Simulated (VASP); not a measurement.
A run of VASP 6.6.1 is set up as follows.

File INCAR:

```
PREC = Accurate
ENCUT = 520
EDIFF = 1E-6
ISMEAR = 0
SIGMA = 0.1
LREAL = False
LASPH = True
NELM = 80
ALGO = Normal
ISIF = 2
LWAVE = False
LCHARG = True
GGA = PE
LELF = True
LVHAR = True
NBANDS = 43
```

File KPOINTS:

```
regular mesh
0
Gamma
  4 4 4
```

File POSCAR:

```
ScInCu4
1.0
    0.0000000000      3.5060120400      3.5060120400
    3.5060120400      0.0000000000      3.5060120400
    3.5060120400      3.5060120400      0.0000000000
Sc In Cu
1 1 4
Direct
    0.0000000000      0.0000000000      0.0000000000
    0.7500000000      0.7500000000      0.7500000000
    0.3748467000      0.8754599000      0.3748467000
    0.3748467000      0.3748467000      0.8754599000
    0.8754599000      0.3748467000      0.3748467000
    0.3748467000      0.3748467000      0.3748467000
```

Potentials or basis: VASP PAW PBE potentials, release 64 (Sc_sv, In_d, Cu).

Command:

```console
$ cat potpaw_PBE.64/Sc_sv/POTCAR potpaw_PBE.64/In_d/POTCAR potpaw_PBE.64/Cu/POTCAR > POTCAR
$ mpirun -np 1 vasp_std > vasp.out
```

Task: Predict the largest force.

Result: 0.026 eV/Å.

Task: Estimate the pressure.

Result: 4.8 GPa.

Forces on the atoms (eV/Å):
```
Sc   0.000  0.000  0.000
In   0.000  0.000  0.000
Cu  -0.015  0.015 -0.015
Cu  -0.015 -0.015  0.015
Cu   0.015 -0.015 -0.015
Cu   0.015  0.015  0.015
```

Caveat: the k mesh is coarse (spacing up to 0.39 Å⁻¹), so the values aren't converged.

Time and hardware: the PBE single point behind this (6 atoms in its input) took 55 s of wall time on one MPI rank of Intel Xeon Platinum 8375C (Ice Lake). The host was shared with other jobs, which can slow a run.
